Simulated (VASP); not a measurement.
# Li2Pt (w002) (P6/mmm) in VASP: notebook, part 2 of 2

VASP 6.6.1. The steps go on from the part before.

**3. Relaxation of cell and atoms, PBEsol**

This run uses another cell than the first one, of 13.46 Å³/atom, 1.024 times its volume.

Contents of INCAR:

```
SYSTEM = Li2Pt
PREC = Accurate
ENCUT = 600
EDIFF = 1E-6
ISMEAR = 0
SIGMA = 0.03
LREAL = .False.
LASPH = .True.
NELM = 100
ALGO = Normal
ISIF = 3
LWAVE = .False.
LCHARG = .False.
GGA = PS
IBRION = 2
NSW = 100
EDIFFG = -0.002
```

Contents of KPOINTS:

```
Automatic mesh
0
Gamma
  18 18 22
  0 0 0
```

Contents of POSCAR:

```
Li2Pt
1.0
    4.1860000000      0.0000000000      0.0000000000
   -2.0930000000      3.6251823402      0.0000000000
    0.0000000000      0.0000000000      2.6610000000
Li Pt
2 1
Direct
    0.3333333333      0.6666666667      0.5000000000
    0.6666666667      0.3333333333      0.5000000000
    0.0000000000      0.0000000000      0.0000000000
```

Potentials or basis: VASP PAW PBE potentials, release 64 (Li_sv, Pt).

The run is started by

```sh
cat potpaw_PBE.64/Li_sv/POTCAR potpaw_PBE.64/Pt/POTCAR > POTCAR
mpirun -np 1 vasp_std > vasp.out
```

OUTCAR:

```text
SYSTEM = Li2Pt
   PREC = Accurate
   ENCUT = 600
   EDIFF = 1E-6
   ISMEAR = 0
   LREAL = .False.
   LASPH = .True.
   NELM = 100
   ISIF = 3
   GGA = PS
   IBRION = 2
   NSW = 100
   EDIFFG = -0.002

 ion  position               nearest neighbor table
   1  0.333  0.667  0.500-   2 2.42   2 2.42   2 2.42   3 2.76   3 2.76   3 2.76   3 2.76   3 2.76
                             3 2.76
   2  0.667  0.333  0.500-   1 2.42   1 2.42   1 2.42   3 2.76   3 2.76   3 2.76   3 2.76   3 2.76
                             3 2.76
   3  0.000  0.000  0.000-   1 2.76   2 2.76   1 2.76   2 2.76   1 2.76   1 2.76   2 2.76   2 2.76
                             2 2.76   2 2.76   1 2.76   1 2.76

  LATTYP: Found a hexagonal cell.
 ALAT       =     4.1860000000
 C/A-ratio  =     0.6356903966

  Lattice vectors:

 A1 = (   4.1860000000,   0.0000000000,   0.0000000000)
 A2 = (  -2.0930000000,   3.6251823402,   0.0000000000)
 A3 = (   0.0000000000,   0.0000000000,   2.6610000000)

Analysis of symmetry for initial positions (statically):
=====================================================================
 Subroutine PRICEL returns:
 Original cell was already a primitive cell.

 Routine SETGRP: Setting up the symmetry group for a
[... 182 lines left out ...]
  in kB      -15.9591312    -15.9591312    -19.3922682      0.0000000     -0.0000000      0.0000000
  external PRESSURE =     -17.1035102 kB  Pullay stress =       0.0000000 kB
[... 172 lines left out ...]
--------------------------------------- Ionic step        6  -------------------------------------------

 number of electron      16.0000006 magnetization

 Free energy of the ion-electron system (eV)
  ---------------------------------------------------
  ext. energy  EPLUGINS =         0.00000000
  ---------------------------------------------------
  free energy    TOTEN  =       -12.34976500 eV

  energy without entropy =      -12.34928493  energy(sigma->0) =      -12.34952496

 E-fermi :   5.2452     XC(G=0): -10.4170

 val. band max:        5.2388006885   @ k =   0.4444   0.0556   0.4091
 cond. band min:       5.2487344894   @ k =   0.2778   0.1667   0.0909
 fundamental gap:      0.0099338009
 Fermi energy:         5.2451672779

 k-point     1 :       0.0000    0.0000    0.0000
  band No.  band energies     occupation
      1     -39.7012      2.00000
      2     -39.5762      2.00000
      3      -1.4497      2.00000
      4       0.8348      2.00000
      5       1.9103      2.00000
      6       1.9104      2.00000
      7       4.6535      2.00000
      8       4.6535      2.00000
      9       9.2369      0.00000
     10       9.2369      0.00000
     11      11.8698      0.00000
     12      11.8698      0.00000
[... 331 lines left out ...]
 k-point    24 :       0.3889    0.1111    0.0000
  band No.  band energies     occupation
      1     -39.6587      2.00000
      2     -39.6177      2.00000
      3      -0.7963      2.00000
      4       1.4362      2.00000
      5       2.5063      2.00000
      6       2.9909      2.00000
      7       3.8324      2.00000
      8       4.5229      2.00000
      9       4.6162      2.00000
     10       5.7871      0.00000
     11      13.2970      0.00000
     12      16.6511      0.00000

 [... further k-points ...]
[... 5 lines left out ...]
  --------------------------------------------------------------------------------------
  -------------------------------------------------------------------------------------
  Total        0.0054176      0.0054176      0.0053347      0.0000000      0.0000000     -0.0000000
  in kB        0.2206249      0.2206249      0.2172487      0.0000000      0.0000000     -0.0000000
  external PRESSURE =       0.2194995 kB  Pullay stress =       0.0000000 kB
[... 18 lines left out ...]
  FREE ENERGIE OF THE ION-ELECTRON SYSTEM (eV)
  ---------------------------------------------------
  free  energy   TOTEN  =       -12.3497649959 eV

  energy  without entropy=      -12.3492849285  energy(sigma->0) =      -12.34952496

 reached required accuracy - stopping structural energy minimisation
```

OSZICAR:

```text
N       E                     dE             d eps       ncg     rms          rms(c)
DAV:   1     0.770855939827E+02    0.77086E+02   -0.82694E+03 10752   0.152E+03
DAV:   2    -0.531459930890E+01   -0.82400E+02   -0.75766E+02 11812   0.287E+02
DAV:   3    -0.129628780607E+02   -0.76483E+01   -0.75205E+01 20420   0.600E+01
[... 42 lines left out ...]
       N       E                     dE             d eps       ncg     rms          rms(c)
DAV:   1    -0.123497788171E+02   -0.15917E-04   -0.43774E-04 11140   0.215E-01    0.221E-02
DAV:   2    -0.123497672414E+02    0.11576E-04   -0.46581E-05 12100   0.697E-02    0.108E-02
DAV:   3    -0.123497655202E+02    0.17212E-05   -0.37944E-06 12132   0.202E-02    0.505E-03
DAV:   4    -0.123497649959E+02    0.52430E-06   -0.80630E-07  6740   0.767E-03
   6 F= -.12349765E+02 E0= -.12349525E+02  d E =-.712325E-03
```

CONTCAR:

```text
Li2Pt
   1.00000000000000
     4.1404462919017844    0.0000000000000000   -0.0000000000000000
    -2.0702231459508922    3.5857316717517183   -0.0000000000000000
    -0.0000000000000000   -0.0000000000000000    2.6499590470641055
  Li              Pt
     2     1
Direct
     0.3333333332999970    0.6666666667000030    0.5000000000000000
     0.6666666667000030    0.3333333332999970    0.5000000000000000
     0.0000000000000000    0.0000000000000000    1.0000000000000000

  0.00000000E+00  0.00000000E+00  0.00000000E+00
  0.00000000E+00  0.00000000E+00  0.00000000E+00
  0.00000000E+00  0.00000000E+00  0.00000000E+00
```

Run time: 7.1 min. Hardware: 1 thread of AMD EPYC 9R45 (Zen 5), shared host; peak memory 0.38 GiB.

Results:

```yaml
Free_energy: -12.3498 eV
Relaxed_volume: 13.11 Å³/atom
Relaxed_cell: a = 4.140 Å, b = 4.140 Å, c = 2.650 Å, α = 90.00°, β = 90.00°, γ = 120.00°
Space_group_after_relaxing_to_0.05_Å: P6/mmm (No. 191)
Energy_gained_by_relaxing: 1.8 meV/atom
Ionic_steps: 6
Pressure_after_relaxing: 0.0 GPa
Band_gap_on_the_k_mesh: none (metal or under the smearing width)
```

Step by step:
```tsv
step	energy change (eV)	largest force (eV/Å)	pressure (GPa)	volume (Å³)
1	0.0000	0.0000	-1.71	40.38
2	-0.0047	0.0000	-0.10	39.55
3	-0.0047	0.0000	-0.06	39.52
4	-0.0052	0.0000	-0.03	39.43
5	-0.0054	0.0000	0.00	39.34
6	-0.0054	0.0000	0.02	39.34
```

Final structure:
```
Li Pt
1.0
     4.14045    0.00000    0.00000
    -2.07022    3.58573    0.00000
     0.00000    0.00000    2.64996
Li Pt
2 1
Direct
  0.33333 0.66667 0.50000
  0.66667 0.33333 0.50000
  0.00000 0.00000 0.00000
```

Caveat: the cutoff is under 1.25 times the usual one of these potentials, so pressure, stress and relaxed cells hold a basis-set (Pulay) error; the PAW data sets were made with another functional, which shifts forces and pressure a little. The run has no spin-orbit coupling, so splittings on Pt are missing.

**4. Single point, PBEsol**

This run uses another cell than the first one, of 13.46 Å³/atom, 1.024 times its volume.

Contents of INCAR:

```
SYSTEM = Li2Pt
  PREC = Accurate
  ENCUT = 520
  EDIFF = 1E-6
  ISMEAR = 0
  SIGMA = 0.1
  LREAL = .FALSE.
  LASPH = .TRUE.
  NELM = 100
  ALGO = Normal
  ISIF = 2
  LWAVE = .FALSE.
  LCHARG = .FALSE.
  GGA = PS
  NBANDS = 15
```

Contents of KPOINTS:

```
Automatic mesh
0
G
  6 6 6
  0 0 0
```

POSCAR is that of step 3.

Potentials or basis: VASP PAW PBE potentials, release 64 (Li_sv, Pt).

The run is started by

```sh
cat potpaw_PBE.64/Li_sv/POTCAR potpaw_PBE.64/Pt/POTCAR > POTCAR
mpirun -np 1 vasp_std > vasp.out
```

OUTCAR:

```text
SYSTEM = Li2Pt
   PREC = Accurate
   ENCUT = 520
   EDIFF = 1E-6
   ISMEAR = 0
   LREAL = .FALSE.
   LASPH = .TRUE.
   NELM = 100
   ISIF = 2
   GGA = PS

 ion  position               nearest neighbor table
   1  0.333  0.667  0.500-   2 2.42   2 2.42   2 2.42   3 2.76   3 2.76   3 2.76   3 2.76   3 2.76
                             3 2.76
   2  0.667  0.333  0.500-   1 2.42   1 2.42   1 2.42   3 2.76   3 2.76   3 2.76   3 2.76   3 2.76
                             3 2.76
   3  0.000  0.000  0.000-   1 2.76   2 2.76   1 2.76   2 2.76   1 2.76   1 2.76   2 2.76   2 2.76
                             2 2.76   2 2.76   1 2.76   1 2.76

  LATTYP: Found a hexagonal cell.
 ALAT       =     4.1860000000
 C/A-ratio  =     0.6356903966

  Lattice vectors:

 A1 = (   4.1860000000,   0.0000000000,   0.0000000000)
 A2 = (  -2.0930000000,   3.6251823402,   0.0000000000)
 A3 = (   0.0000000000,   0.0000000000,   2.6610000000)

Analysis of symmetry for initial positions (statically):
=====================================================================
 Subroutine PRICEL returns:
 Original cell was already a primitive cell.

 Routine SETGRP: Setting up the symmetry group for a
 hexagonal supercell.

[... 180 lines left out ...]
      2     -39.8705      2.00000
      3      -1.5640      2.00000
      4       0.7345      2.00000
      5       1.7985      2.00000
      6       1.7985      2.00000
      7       4.4900      2.00000
      8       4.4900      2.00000
      9       8.9179      0.00000
     10       8.9179      0.00000
     11      11.4902      0.00000
     12      11.4903      0.00000
     13      14.1642      0.00000
     14      15.1453      0.00000
[... 401 lines left out ...]
      2     -39.8663      2.00000
      3       1.0612      2.00000
      4       1.1890      2.00000
      5       2.1468      2.00000
      6       3.0306      2.00000
      7       3.3173      2.00000
      8       6.0320      0.00000
      9       6.8572      0.00000
     10      10.0003      0.00000
     11      12.4569      0.00000
     12      12.5668      0.00000
     13      12.8834      0.00000
     14      13.5361      0.00000
     15      15.6983      0.00000

 [... further k-points ...]
[... 5 lines left out ...]
  --------------------------------------------------------------------------------------
  -------------------------------------------------------------------------------------
  Total       -0.3834412     -0.3834412     -0.5372423      0.0000000      0.0000000      0.0000000
  in kB      -15.2137199    -15.2137199    -21.3160563      0.0000000      0.0000000      0.0000000
  external PRESSURE =     -17.2478320 kB  Pullay stress =       0.0000000 kB

 VOLUME and BASIS-vectors are now :
 -----------------------------------------------------------------------------
  energy-cutoff  :      520.00
  volume of cell :       40.38
      direct lattice vectors                 reciprocal lattice vectors
     4.186000000  0.000000000  0.000000000     0.238891543  0.137924097  0.000000000
    -2.093000000  3.625182340  0.000000000     0.000000000  0.275848194  0.000000000
     0.000000000  0.000000000  2.661000000     0.000000000  0.000000000  0.375798572

 POSITION                                       TOTAL-FORCE (eV/Angst)
 -----------------------------------------------------------------------------------
     -0.00000      2.41679      1.33050        -0.000000     -0.000000      0.000000
      2.09300      1.20839      1.33050         0.000000      0.000000      0.000000
      0.00000      0.00000      0.00000        -0.000000      0.000000      0.000000
 -----------------------------------------------------------------------------------
    total drift:                                0.000000     -0.000000     -0.000000

  FREE ENERGIE OF THE ION-ELECTRON SYSTEM (eV)
  ---------------------------------------------------
  free  energy   TOTEN  =       -12.4182401822 eV

  energy  without entropy=      -12.4136548015  energy(sigma->0) =      -12.41594749
```

OSZICAR:

```text
N       E                     dE             d eps       ncg     rms          rms(c)
DAV:   1     0.730921764889E+02    0.73092E+02   -0.70418E+03   864   0.109E+03
DAV:   2    -0.589547141985E+01   -0.78988E+02   -0.71388E+02   994   0.240E+02
DAV:   3    -0.130182427096E+02   -0.71228E+01   -0.69846E+01  1623   0.482E+01
DAV:   4    -0.131108677369E+02   -0.92625E-01   -0.92551E-01   917   0.768E+00
DAV:   5    -0.131122373894E+02   -0.13697E-02   -0.13694E-02  1244   0.726E-01    0.756E+00
DAV:   6    -0.126449010364E+02    0.46734E+00   -0.27227E+00   889   0.137E+01    0.256E+00
DAV:   7    -0.124393664733E+02    0.20553E+00   -0.29017E-01   903   0.499E+00    0.101E+00
DAV:   8    -0.124216878920E+02    0.17679E-01   -0.30114E-02  1129   0.127E+00    0.497E-01
DAV:   9    -0.124181761569E+02    0.35117E-02   -0.10466E-02  1058   0.883E-01    0.982E-02
DAV:  10    -0.124182393286E+02   -0.63172E-04   -0.17057E-04  1117   0.109E-01    0.184E-02
DAV:  11    -0.124182400679E+02   -0.73929E-06   -0.17003E-05  1155   0.337E-02    0.331E-03
DAV:  12    -0.124182401822E+02   -0.11433E-06   -0.79157E-07   907   0.697E-03
   1 F= -.12418240E+02 E0= -.12415947E+02  d E =-.458538E-02
```

stdout:

```text
POSCAR found type information on POSCAR LiPt
 POSCAR found :  2 types and       3 ions
 scaLAPACK will be used
 -----------------------------------------------------------------------------
|                                                                             |
|                                                                             |
|     You enforced a specific xc type in the INCAR file but a different       |
|     I HOPE YOU KNOW WHAT YOU ARE DOING!                                     |
|                                                                             |
 -----------------------------------------------------------------------------

 LDA part: xc-table for (Slater+PW92), standard interpolation
 POSCAR, INCAR and KPOINTS ok, starting setup
 FFT: planning ... GRIDC
 FFT: planning ... GRID_SOFT
 FFT: planning ... GRID
 WAVECAR not read
 entering main loop
```

Wall time 9 s (1 thread of AMD EPYC 9R45 (Zen 5), shared host); peak memory 0.13 GiB.

What came out:

```
Free energy            : -12.4182 eV
Band gap on the k mesh : none (metal or under the smearing width)
```

Levels at points of the mesh, in eV from the Fermi level:
| k point | band 5 | band 6 | band 7 | band 8 | band 9 | band 10 | band 11 | band 12 |
| --- | --- | --- | --- | --- | --- | --- | --- | --- |
| (0.00, 0.00, 0.00) | -3.38 | -3.38 | -0.69 | -0.69 | 3.74 | 3.74 | 6.31 | 6.31 |
| (0.50, 0.00, 0.00) | -2.35 | -2.34 | -2.04 | -0.82 | -0.72 | 0.43 | 7.50 | 12.12 |
| (0.00, 0.00, 0.50) | -3.81 | -2.21 | -2.21 | 0.42 | 2.80 | 6.46 | 6.46 | 7.22 |
| (0.50, 0.00, 0.50) | -2.92 | -1.74 | -1.29 | 0.43 | 0.97 | 4.26 | 7.13 | 7.72 |

Caveat: the k mesh is coarse (spacing up to 0.39 Å⁻¹), so the values aren't converged; the cutoff is under 1.25 times the usual one of these potentials, so pressure, stress and relaxed cells hold a basis-set (Pulay) error; the PAW data sets were made with another functional, which shifts forces and pressure a little. The run has no spin-orbit coupling, so splittings on Pt are missing.

**5. The runs side by side**

| task | cell | k mesh | cutoff (eV) | smearing | mesh quality | gap on the mesh (eV) |
| --- | --- | --- | --- | --- | --- | --- |
| single point | P6/mmm, 13.14 Å³/atom | 18 × 18 × 22 | 520 | gaussian 0.03 eV | not flagged | none |
| relaxation of cell and atoms | relaxed | 18 × 18 × 22 | 600 | gaussian 0.03 eV | not flagged | none |
| single point | P6/mmm, 13.46 Å³/atom | 6 × 6 × 6 | 520 | gaussian 0.1 eV | coarse | none |

Alike in all rows: level PBEsol; potentials or basis VASP PAW PBE potentials, release 64 (Li_sv, Pt); no spin polarisation.

Caveats: some runs use coarse meshes; the cutoff is under 1.25 times the usual one of these potentials, so pressure, stress and relaxed cells hold a basis-set (Pulay) error; the PAW data sets were made with another functional, which shifts forces and pressure a little.

Total energies depend on the potentials used, so only differences within one code and one set of settings carry meaning.
